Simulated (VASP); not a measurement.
# LiF (R-3m) in VASP: a series of runs, part 2 of 2

VASP 6.6.1.

## 4. Vibrations by perturbation theory, LDA (zone-centre modes at biaxial strain +3.0 %)

Input file INCAR:

```
ALGO = Normal ; EDIFF = 1E-8
ENCUT = 520 ; IBRION = 8
ISIF = 2 ; ISMEAR = 0
LASPH = True ; LCHARG = False
LEPSILON = True ; LREAL = False
LWAVE = False ; NBANDS = 12
NELM = 100 ; NSW = 1
PREC = Accurate ; SIGMA = 0.01
```

Input file KPOINTS:

```
k-points
0
Gamma
  12 12 12
```

Input file POSCAR:

```
LiF
1.0
   -0.0572548559      1.9549798445      1.9549798445
    1.9549798445     -0.0572548559      1.9549798445
    1.9549798445      1.9549798445     -0.0572548559
Li F
1 1
Direct
    0.0000000000      0.0000000000      0.0000000000
    0.5000000000      0.5000000000      0.5000000000
```

Potentials or basis: VASP PAW LDA potentials, release 64 (Li_sv, F).

On the command line:

```sh
cat potpaw_LDA.64/Li_sv/POTCAR potpaw_LDA.64/F/POTCAR > POTCAR
mpirun -np 1 vasp_std > vasp.out
```

OUTCAR:

```text
EDIFF = 1E-8
   ENCUT = 520
   IBRION = 8
   ISIF = 2
   ISMEAR = 0
   LASPH = True
   LEPSILON = True
   LREAL = False
   NELM = 100
   NSW = 1
   PREC = Accurate

 ion  position               nearest neighbor table
   1  0.000  0.000  0.000-   2 1.98   2 1.98   2 1.98   2 1.98   2 1.98   2 1.98
   2  0.500  0.500  0.500-   1 1.98   1 1.98   1 1.98   1 1.98   1 1.98   1 1.98

  LATTYP: Found a trigonal (rhomboedric) cell.
 ALAT       =     2.7653517865
 COS(alpha) =     0.4705115457

  Lattice vectors:

 A1 = (  -0.0572548559,   1.9549798445,   1.9549798445)
 A2 = (   1.9549798445,  -0.0572548559,   1.9549798445)
 A3 = (   1.9549798445,   1.9549798445,  -0.0572548559)

Analysis of symmetry for initial positions (statically):
=====================================================================
 Subroutine PRICEL returns:
 Original cell was already a primitive cell.

 Routine SETGRP: Setting up the symmetry group for a
 trigonal (rhombohedral) supercell.

 Subroutine GETGRP returns: Found 12 space group operations
 (whereof 12 operations were pure point group operations)
 out of a pool of 12 trial point group operations.

The static configuration has the point symmetry D_3d.

Analysis of symmetry for dynamics (positions and initial velocities):
=====================================================================
 Subroutine PRICEL returns:
 Original cell was already a primitive cell.

 Routine SETGRP: Setting up the symmetry group for a
 trigonal (rhombohedral) supercell.

 Subroutine GETGRP returns: Found 12 space group operations
 (whereof 12 operations were pure point group operations)
 out of a pool of 12 trial point group operations.

The dynamic configuration has the point symmetry D_3d.

 Subroutine INISYM returns: Found 12 space group operations
 (whereof 12 operations are pure point group operations),
 and found     1 'primitive' translations

----------------------------------------------------------------------------------------

                                     Primitive cell

  volume of cell :      15.5999

  direct lattice vectors                    reciprocal lattice vectors
    -0.057254856  1.954979844  1.954979844    -0.244787313  0.252172609  0.252172609
     1.954979844 -0.057254856  1.954979844     0.252172609 -0.244787313  0.252172609
     1.954979844  1.954979844 -0.057254856     0.252172609  0.252172609 -0.244787313

  length of vectors
     2.765351787  2.765351787  2.765351787     0.432553902  0.432553902  0.432553902

[... 553 lines left out ...]

 PIEZOELECTRIC TENSOR FIELD DIRECTION 3  (C/m^2)
 -----------------------------------------------------------------------------
    -0.00016  0.00000  0.00001
     0.00000 -0.00016  0.00001
     0.00001  0.00001 -0.00018

--------------------------------------- Ionic step        4  -------------------------------------------

------------------------ aborting loop because EDIFF is reached ----------------------------------------

[... ionic steps 5 to 6 ...]

--------------------------------------- Ionic step        7  -------------------------------------------

 Free energy of the ion-electron system (eV)
  ---------------------------------------------------
  ---------------------------------------------------
  free energy    TOTEN  =        -0.51057162 eV

  energy without entropy =       -0.51057162

------------------------ aborting loop because EDIFF is reached ----------------------------------------

 INTERNAL STRAIN TENSOR  FOR ION    2  DIRECTION 1   (eV/Angst):
 -----------------------------------------------------------------------------
     0.00199  0.00039  0.00039
     0.00039  0.00498  0.00019
     0.00039  0.00019  0.00498

 MACROSCOPIC STATIC DIELECTRIC TENSOR (including local field effects in DFT)
 ------------------------------------------------------
           2.100034    -0.006402    -0.006402
          -0.006402     2.100034    -0.006402
          -0.006402    -0.006402     2.100034
 ------------------------------------------------------

 PIEZOELECTRIC TENSOR (including local field effects)  for field in x, y, z        (e  Angst)
          XX          YY          ZZ          XY          YZ          ZX
  --------------------------------------------------------------------------------
  x     0.00000     0.00000     0.00000     0.00000     0.00000     0.00000
  y     0.00000     0.00000     0.00000     0.00000     0.00000     0.00000
  z     0.00000     0.00000     0.00000     0.00000     0.00000     0.00000

 PIEZOELECTRIC TENSOR (including local field effects)  for field in x, y, z        (C/m^2)
          XX          YY          ZZ          XY          YZ          ZX
  --------------------------------------------------------------------------------
  x     0.00000     0.00000     0.00000     0.00000     0.00000     0.00000
  y     0.00000     0.00000     0.00000     0.00000     0.00000     0.00000
  z     0.00000     0.00000     0.00000     0.00000     0.00000     0.00000

 BORN EFFECTIVE CHARGES (including local field effects) (in |e|, cummulative output)
 ---------------------------------------------------------------------------------
 ion    1
    1     1.04358    -0.00566    -0.00566
    2    -0.00566     1.04358    -0.00566
    3    -0.00566    -0.00566     1.04358
 ion    2
    1    -1.04358     0.00566     0.00566
    2     0.00566    -1.04358     0.00566
    3     0.00566     0.00566    -1.04358

 INTERNAL STRAIN TENSOR FOR ION    2 for displacements in x,y,z  (eV/Angst):
          X           Y           Z          XY          YZ          ZX
  --------------------------------------------------------------------------------
  x     0.00000     0.00000     0.00000     0.00000     0.00000     0.00000
  y     0.00000     0.00000     0.00000     0.00000     0.00000     0.00000
  z     0.00000     0.00000     0.00000     0.00000     0.00000     0.00000

 SECOND DERIVATIVES (NOT SYMMETRIZED)
 ------------------------------------
               1X          1Y          1Z          2X          2Y          2Z
  1X    -1.745330    0.000267    0.000267    1.745330   -0.000267   -0.000267
  1Y     0.000267   -1.745330    0.000267   -0.000267    1.745330   -0.000267
  1Z     0.000267    0.000267   -1.745330   -0.000267   -0.000267    1.745330
  2X     1.748836    0.002634    0.002634   -1.748836   -0.002634   -0.002634
  2Y     0.002634    1.748836    0.002634   -0.002634   -1.748836   -0.002634
  2Z     0.002634    0.002634    1.748836   -0.002634   -0.002634   -1.748836

 Eigenvectors and eigenvalues of the dynamical matrix
 ----------------------------------------------------

   1 f  =    9.132207 THz    57.379350 2PiTHz  304.617642 cm-1    37.767757 meV
             X         Y         Z           dx          dy          dz
      0.000000  0.000000  0.000000    -0.493092   -0.493092   -0.493092
      1.926352  1.926352  1.926352     0.300323    0.300323    0.300323
[... 21 lines left out ...]
   6 f/i=    0.010794 THz     0.067821 2PiTHz    0.360050 cm-1     0.044641 meV
             X         Y         Z           dx          dy          dz
      0.000000  0.000000  0.000000    -0.300323   -0.300323   -0.300323
      1.926352  1.926352  1.926352    -0.493092   -0.493092   -0.493092

--------------------------------------------------------------------------------------------------------

 MACROSCOPIC STATIC DIELECTRIC TENSOR IONIC CONTRIBUTION
 ------------------------------------------------------
           7.231175    -0.083038    -0.083038
          -0.083038     7.231175    -0.083038
          -0.083038    -0.083038     7.231175
 ------------------------------------------------------

 ELASTIC MODULI CONTR FROM IONIC RELAXATION (kBar)
 Direction    XX          YY          ZZ          XY          YZ          ZX
 --------------------------------------------------------------------------------
 XX           0.0000      0.0000      0.0000      0.0000      0.0000      0.0000
 YY           0.0000      0.0000      0.0000      0.0000      0.0000      0.0000
 ZZ           0.0000      0.0000      0.0000      0.0000      0.0000      0.0000
 XY           0.0000      0.0000      0.0000      0.0000      0.0000      0.0000
 YZ           0.0000      0.0000      0.0000      0.0000      0.0000      0.0000
 ZX           0.0000      0.0000      0.0000      0.0000      0.0000      0.0000
 --------------------------------------------------------------------------------

 PIEZOELECTRIC TENSOR IONIC CONTR  for field in x, y, z        (C/m^2)
          XX          YY          ZZ          XY          YZ          ZX
  --------------------------------------------------------------------------------
  x     0.00000     0.00000     0.00000     0.00000     0.00000     0.00000
  y     0.00000     0.00000     0.00000     0.00000     0.00000     0.00000
  z     0.00000     0.00000     0.00000     0.00000     0.00000     0.00000
```

OSZICAR:

```text
N       E                     dE             d eps       ncg     rms          rms(c)
DAV:   1     0.298060132232E+02    0.29806E+02   -0.54836E+03  4716   0.847E+02
DAV:   2    -0.997625918568E+01   -0.39782E+02   -0.38976E+02  5492   0.187E+02
DAV:   3    -0.109698083584E+02   -0.99355E+00   -0.99141E+00  5868   0.258E+01
DAV:   4    -0.109786045751E+02   -0.87962E-02   -0.87958E-02  5152   0.256E+00
[... 219 lines left out ...]
RMM:   9    -0.510572106817E+00    0.12171E-05   -0.69034E-09 26390   0.571E-04    0.129E-05
RMM:  10    -0.510571614004E+00    0.49281E-06    0.22653E-08 26882   0.225E-04    0.191E-06
RMM:  11    -0.510571650682E+00   -0.36678E-07    0.40186E-08 27360   0.938E-05    0.160E-06
RMM:  12    -0.510571615457E+00    0.35225E-07    0.44775E-08 27110   0.440E-05    0.307E-07
RMM:  13    -0.510571616450E+00   -0.99342E-09    0.16132E-08 25711   0.237E-05    0.333E-07
 Linear response finished
```

Wall time 5.5 min (1 thread of Intel Xeon 6975P-C (Granite Rapids), shared host); peak memory 0.32 GiB.

Results:

- Electronic dielectric tensor (diagonal): 2.10
- Born charges (mean of the diagonal): Li +1.04; F -1.04 e
- Highest phonon frequency at Γ, LO-TO splitting left out: 305 cm⁻¹

Phonon frequencies in cm⁻¹ (negative: imaginary):
```
              q point        frequencies
(0.000, 0.000, 0.000)  0 0 0 304 304 305
```

Electronic dielectric tensor:
```
 2.10 -0.01 -0.01
-0.01  2.10 -0.01
-0.01 -0.01  2.10
```

Born effective charge tensors (e):
atom 1, Li
```
 1.04 -0.01 -0.01
-0.01  1.04 -0.01
-0.01 -0.01  1.04
```
atom 2, F
```
-1.04  0.01  0.01
 0.01 -1.04  0.01
 0.01  0.01 -1.04
```

Caveat: the cell differs from its parent crystal (zone-centre modes at biaxial strain +3.0 %); the cell stands under pressure or tension, which shifts response properties.
